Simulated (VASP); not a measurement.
# K3Na (Fm-3m) in VASP: relaxation of cell and atoms with PBEsol

Aim: the relaxation of cell and atoms of K3Na with PBEsol.

Everything below comes from runs of VASP 6.6.1. Logs are shortened: lines on timing, memory, paths and dates and some standing lists are left out, and cuts for length are marked.

### Step 1. The cell of the first run

Symmetry: Fm-3m, No. 225, cubic system. The conventional cell has a = 10.145 Å, b = 10.145 Å, c = 10.145 Å, α = 90.00°, β = 90.00°, γ = 90.00°. K (site symmetry -43m) has 10 K at 4.39 to 5.07 Å and 4 Na at 4.39 Å within 5.8 Å. K (site symmetry m-3m) has 8 K at 4.39 Å and 6 Na at 5.07 Å within 5.8 Å. Na (site symmetry m-3m) has 14 K at 4.39 to 5.07 Å within 5.8 Å.

### Step 2. Relaxation of cell and atoms, PBEsol, target pressure 8 GPa, at which the enthalpy is minimised

INCAR reads:

```
SYSTEM = K3Na
  PREC = Accurate
  ENCUT = 600
  EDIFF = 1E-7
  ISMEAR = 0
  SIGMA = 0.1
  LREAL = .FALSE.
  LASPH = .TRUE.
  NELM = 100
  ALGO = Normal
  ISIF = 3
  LWAVE = .FALSE.
  LCHARG = .FALSE.
  GGA = PS
  IBRION = 2
  NSW = 80
  EDIFFG = -0.03
  PSTRESS = 80.0
```

KPOINTS reads:

```
regular mesh
0
G
  5 5 5
  0 0 0
```

POSCAR reads:

```
K3Na
1.0
    0.0000000000      5.0726896100      5.0726896100
    5.0726896100      0.0000000000      5.0726896100
    5.0726896100      5.0726896100      0.0000000000
K Na
3 1
Direct
    0.2500000000      0.2500000000      0.2500000000
    0.7500000000      0.7500000000      0.7500000000
    0.5000000000      0.5000000000      0.5000000000
    0.0000000000      0.0000000000      0.0000000000
```

Potentials or basis: VASP PAW PBE potentials, release 64 (K_sv, Na_pv).

Launch:

```bash
$ cat potpaw_PBE.64/K_sv/POTCAR potpaw_PBE.64/Na_pv/POTCAR > POTCAR
$ mpirun -np 1 vasp_std > vasp.out
```

OUTCAR:

```text
SYSTEM = K3Na
   PREC = Accurate
   ENCUT = 600
   EDIFF = 1E-7
   ISMEAR = 0
   LREAL = .FALSE.
   LASPH = .TRUE.
   NELM = 100
   ISIF = 3
   GGA = PS
   IBRION = 2
   NSW = 80
   EDIFFG = -0.03
   PSTRESS = 80.0

 ion  position               nearest neighbor table
   1  0.250  0.250  0.250-
   2  0.750  0.750  0.750-
   3  0.500  0.500  0.500-
   4  0.000  0.000  0.000-

  LATTYP: Found a face centered cubic cell.
 ALAT       =    10.1453792200

  Lattice vectors:

 A1 = (   0.0000000000,   5.0726896100,   5.0726896100)
 A2 = (   5.0726896100,   0.0000000000,   5.0726896100)
 A3 = (   5.0726896100,   5.0726896100,   0.0000000000)

Analysis of symmetry for initial positions (statically):
=====================================================================
 Subroutine PRICEL returns:
 Original cell was already a primitive cell.

 Routine SETGRP: Setting up the symmetry group for a
 face centered cubic supercell.

 Subroutine GETGRP returns: Found 48 space group operations
 (whereof 48 operations were pure point group operations)
 out of a pool of 48 trial point group operations.

The static configuration has the point symmetry O_h .

Analysis of symmetry for dynamics (positions and initial velocities):
=====================================================================
 Subroutine PRICEL returns:
 Original cell was already a primitive cell.

 Routine SETGRP: Setting up the symmetry group for a
 face centered cubic supercell.

 Subroutine GETGRP returns: Found 48 space group operations
 (whereof 48 operations were pure point group operations)
 out of a pool of 48 trial point group operations.

The dynamic configuration has the point symmetry O_h .

 Subroutine INISYM returns: Found 48 space group operations
 (whereof 48 operations are pure point group operations),
 and found     1 'primitive' translations

----------------------------------------------------------------------------------------

                                     Primitive cell

  volume of cell :     261.0627

  direct lattice vectors                    reciprocal lattice vectors
     0.000000000  5.072689610  5.072689610    -0.098567040  0.098567040  0.098567040
     5.072689610  0.000000000  5.072689610     0.098567040 -0.098567040  0.098567040
     5.072689610  5.072689610  0.000000000     0.098567040  0.098567040 -0.098567040

  length of vectors
     7.173866444  7.173866444  7.173866444     0.170723121  0.170723121  0.170723121

  position of ions in fractional coordinates (direct lattice)
     0.250000000  0.250000000  0.250000000
     0.750000000  0.750000000  0.750000000
     0.500000000  0.500000000  0.500000000
     0.000000000  0.000000000  0.000000000

  ion indices of the primitive-cell ions
   primitive index   ion index
                 1           1
                 2           2
                 3           3
                 4           4

----------------------------------------------------------------------------------------

 KPOINTS: regular mesh

Automatic generation of k-mesh.
 Grid dimensions read from file:
 generate k-points for:    5    5    5

 Generating k-lattice:

  Cartesian coordinates                     Fractional coordinates (reciprocal lattice)
    -0.019713408  0.019713408  0.019713408     0.200000000  0.000000000  0.000000000
     0.019713408 -0.019713408  0.019713408     0.000000000  0.200000000  0.000000000
     0.019713408  0.019713408 -0.019713408     0.000000000  0.000000000  0.200000000

  Length of vectors
     0.034144624  0.034144624  0.034144624

  Shift w.r.t. Gamma in fractional coordinates (k-lattice)
     0.000000000  0.000000000  0.000000000

 Subroutine IBZKPT returns following result:
 ===========================================

 Found     10 irreducible k-points:

 Following reciprocal coordinates:
            Coordinates               Weight
  0.000000  0.000000  0.000000      1.000000
  0.200000  0.000000  0.000000      8.000000
  0.400000  0.000000  0.000000      8.000000
  0.200000  0.200000  0.000000      6.000000
  0.400000  0.200000  0.000000     24.000000
 -0.400000  0.200000  0.000000     24.000000
 -0.200000  0.200000  0.000000     12.000000
  0.400000  0.400000  0.000000      6.000000
 -0.400000  0.400000  0.000000     12.000000
 -0.400000  0.400000  0.200000     24.000000
   k-points           NKPTS =     10   k-points in BZ     NKDIM =     10   number of bands    NBANDS=     21
   number of dos      NEDOS =    301   number of ions     NIONS =      4
   total plane-waves  NPLWV = 216000
   dimension x,y,z NGX =    60 NGY =   60 NGZ =   60
   dimension x,y,z NGXF=   120 NGYF=  120 NGZF=  120
   ions per type =               3   1
   NGX,Y,Z   is equivalent  to a cutoff of  13.90, 13.90, 13.90 a.u.
   NGXF,Y,Z  is equivalent  to a cutoff of  27.81, 27.81, 27.81 a.u.
 SYSTEM =  K3Na
   PREC   = accura    normal or accurate (medium, high low for compatibility)
   ISTART =      0    job   : 0-new  1-cont  2-samecut
   ICHARG =      2    charge: 1-file 2-atom 10-const
   ISPIN  =      1    spin polarized calculation?
   LNONCOLLINEAR =      F non collinear calculations
   LSORBIT =      F    spin-orbit coupling
   LASPH  =      T    aspherical Exc in radial PAW
   ENCUT  =  600.0 eV  44.10 Ry    6.64 a.u.  14.33 14.33 14.33*2*pi/ulx,y,z
   NELM   =    100;   NELMIN=  2; NELMDL= -5     # of ELM steps
   EDIFF  = 0.1E-06   stopping-criterion for ELM
   LREAL  =      F    real-space projection
   EDIFFG = -.3E-01   stopping-criterion for IOM
   NSW    =     80    number of steps for IOM
   IBRION =      2    ionic relax: 0-MD 1-quasi-New 2-CG
   NFREE  =      1    steps in history (QN), initial steepest desc. (CG)
   ISIF   =      3    stress and relaxation
   ISYM   =      2    0-nonsym 1-usesym 2-fastsym
   POTIM  = 0.5000    time-step for ionic-motion
   TEBEG  =    0.0;   TEEND  =   0.0 temperature during run
   PSTRESS=   80.0 pullay stress
   NELECT =      34.0000    total number of electrons
   NUPDOWN=      -1.0000    fix difference up-down
   EMIN   =  10.00;   EMAX   =-10.00  energy-range for DOS
   EFERMI =   0.00;   METHOD = LEGACY
   ISMEAR =     0;   SIGMA  =   0.10  broadening in eV -4-tet -1-fermi 0-gaus
   EFERMI_NEDOS =   21; number of points for ismear=-14 and -15
   IALGO  =     38    algorithm
   IMIX   =      4    mixing-type and parameters
     AMIX     =   0.40;   BMIX     =  1.00
     AMIX_MAG =   1.60;   BMIX_MAG =  1.00
  volume/ion in A,a.u.               =      65.27       440.43
  Fermi-wavevector in a.u.,A,eV,Ry     =   0.829824  1.568141  9.369087  0.688608
  Thomas-Fermi vector in A             =   1.942437
   LORBIT       =      0    0 simple, 1 ext, 2 COOP (PROOUT), +10 PAW based schemes
   GGA     = PS    functional components
   LHFCALC =     F    Hartree Fock is set to
   AEXX    =    0.0000 exact exchange contribution
   IVDW    =     0    specifies the selected vdW correction
   LEPSILON=     F    determine dielectric tensor
   LRPA    =     F    only Hartree local field effects (RPA)
 conjugate gradient relaxation of ions
 non-spin polarized calculation
 Gauss-broadening in eV      SIGMA  =   0.10
  energy-cutoff  :      600.00
  volume of cell :      261.06
 maximum number of plane-waves:      8752
 NGX is ok and might be reduce to    60
   NGX = 29   NGY = 29   NGZ = 29

--------------------------------------- Ionic step        1  -------------------------------------------

 number of electron      33.9999997 magnetization

 Free energy of the ion-electron system (eV)
  ---------------------------------------------------
  ext. energy  EPLUGINS =         0.00000000
  ---------------------------------------------------
  free energy    TOTEN  =        -4.72100044 eV

  energy without entropy =       -4.70651609  energy(sigma->0) =       -4.71375826

 E-fermi :  -0.2043     XC(G=0):  -5.7984

 val. band max:       -0.2465138973   @ k =  -0.4000   0.4000   0.2000
 cond. band min:      -0.0035737310   @ k =  -0.2000   0.2000   0.0000
 fundamental gap:      0.2429401663
 Fermi energy:        -0.2042537919

 k-point     1 :       0.0000    0.0000    0.0000
  band No.  band energies     occupation
      1     -32.2164      2.00000
      2     -32.0683      2.00000
      3     -32.0672      2.00000
      4     -25.1762      2.00000
      5     -25.1762      2.00000
      6     -25.1762      2.00000
[... 13 lines left out ...]
     20       1.7372      0.00000
     21       1.7372      0.00000
[... 325 lines left out ...]
  FREE ENERGIE OF THE ION-ELECTRON SYSTEM (eV)
  ---------------------------------------------------
  free  energy   TOTEN  =        -3.2268994776 eV

  energy  without entropy=       -3.2159921274  energy(sigma->0) =       -3.22144580

  enthalpy is  TOTEN    =         3.5579054499 eV   P V=        6.7848049275

--------------------------------------- Ionic step        4  -------------------------------------------

 number of electron      33.9999998 magnetization

 Free energy of the ion-electron system (eV)
  ---------------------------------------------------
  ext. energy  EPLUGINS =         0.00000000
  ---------------------------------------------------
  free energy    TOTEN  =        -2.98597480 eV

  energy without entropy =       -2.97509142  energy(sigma->0) =       -2.98053311

 E-fermi :   2.0711     XC(G=0):  -7.8665

 val. band max:        2.0488106214   @ k =  -0.4000   0.4000   0.2000
 cond. band min:       2.2398627005   @ k =  -0.2000   0.2000   0.0000
 fundamental gap:      0.1910520791
 Fermi energy:         2.0711199046

 k-point     1 :       0.0000    0.0000    0.0000
  band No.  band energies     occupation
      1     -30.1042      2.00000
      2     -29.7393      2.00000
      3     -29.7230      2.00000
      4     -22.4710      2.00000
      5     -22.4710      2.00000
      6     -22.4710      2.00000
[... 13 lines left out ...]
     20       3.4329      0.00000
     21       3.4329      0.00000
[... 236 lines left out ...]
 POSITION                                       TOTAL-FORCE (eV/Angst)
 -----------------------------------------------------------------------------------
      2.01435      2.01435      2.01435         0.000000     -0.000000     -0.000000
      6.04304      6.04304      6.04304        -0.000000     -0.000000      0.000000
      4.02870      4.02870      4.02870         0.000000      0.000000      0.000000
      4.02870      0.00000      4.02870         0.000000      0.000000      0.000000
 -----------------------------------------------------------------------------------
    total drift:                                0.000000      0.000000     -0.000000

  FREE ENERGIE OF THE ION-ELECTRON SYSTEM (eV)
  ---------------------------------------------------
  free  energy   TOTEN  =        -2.9859747977 eV

  energy  without entropy=       -2.9750914207  energy(sigma->0) =       -2.98053311

  enthalpy is  TOTEN    =         3.5438679958 eV   P V=        6.5298427935

 reached required accuracy - stopping structural energy minimisation
```

Wall time 5.9 min (1 thread of Intel Xeon Platinum 8259CL at 2.50GHz (Skylake/Cascade Lake), shared host); peak memory 0.54 GiB.

What came out:

| Item | Value |
| --- | --- |
| Free energy | -2.9860 eV |
| Relaxed volume | 32.69 Å³/atom |
| Relaxed cell | a = 5.697 Å, b = 5.697 Å, c = 5.697 Å, α = 60.00°, β = 60.00°, γ = 60.00° |
| Space group after relaxing (to 0.05 Å) | Fm-3m (No. 225) |
| Energy change on relaxing (the enthalpy is what falls) | +433.8 meV/atom |
| Ionic steps | 4 |
| Pressure after relaxing | 8.1 GPa |
| Band gap on the k mesh | zero (band 17 reaches 3.35 eV, above the bottom of band 18 at 1.86 eV) |

Step by step:
| step | energy change (eV) | largest force (eV/Å) | pressure (GPa) | volume (Å³) |
| --- | --- | --- | --- | --- |
| 1 | 0.0000 | 0.0000 | -0.27 | 261.06 |
| 2 | 0.8723 | 0.0000 | 4.54 | 153.29 |
| 3 | 1.4941 | 0.0000 | 7.08 | 135.88 |
| 4 | 1.7350 | 0.0000 | 8.06 | 130.77 |

Final structure:
```
CELL_PARAMETERS angstrom
0.00000 4.02870 4.02870
4.02870 0.00000 4.02870
4.02870 4.02870 0.00000
ATOMIC_POSITIONS crystal
K 0.25000 0.25000 0.25000
K 0.75000 0.75000 0.75000
K 0.50000 0.50000 0.50000
Na 0.00000 0.00000 0.00000
```

Caveat: the cell is relaxed towards a set pressure, so the enthalpy falls and the energy may rise; the volume moved by over 15 % at a fixed basis, so the end points are rough; the PAW data sets were made with another functional, which shifts forces and pressure a little.
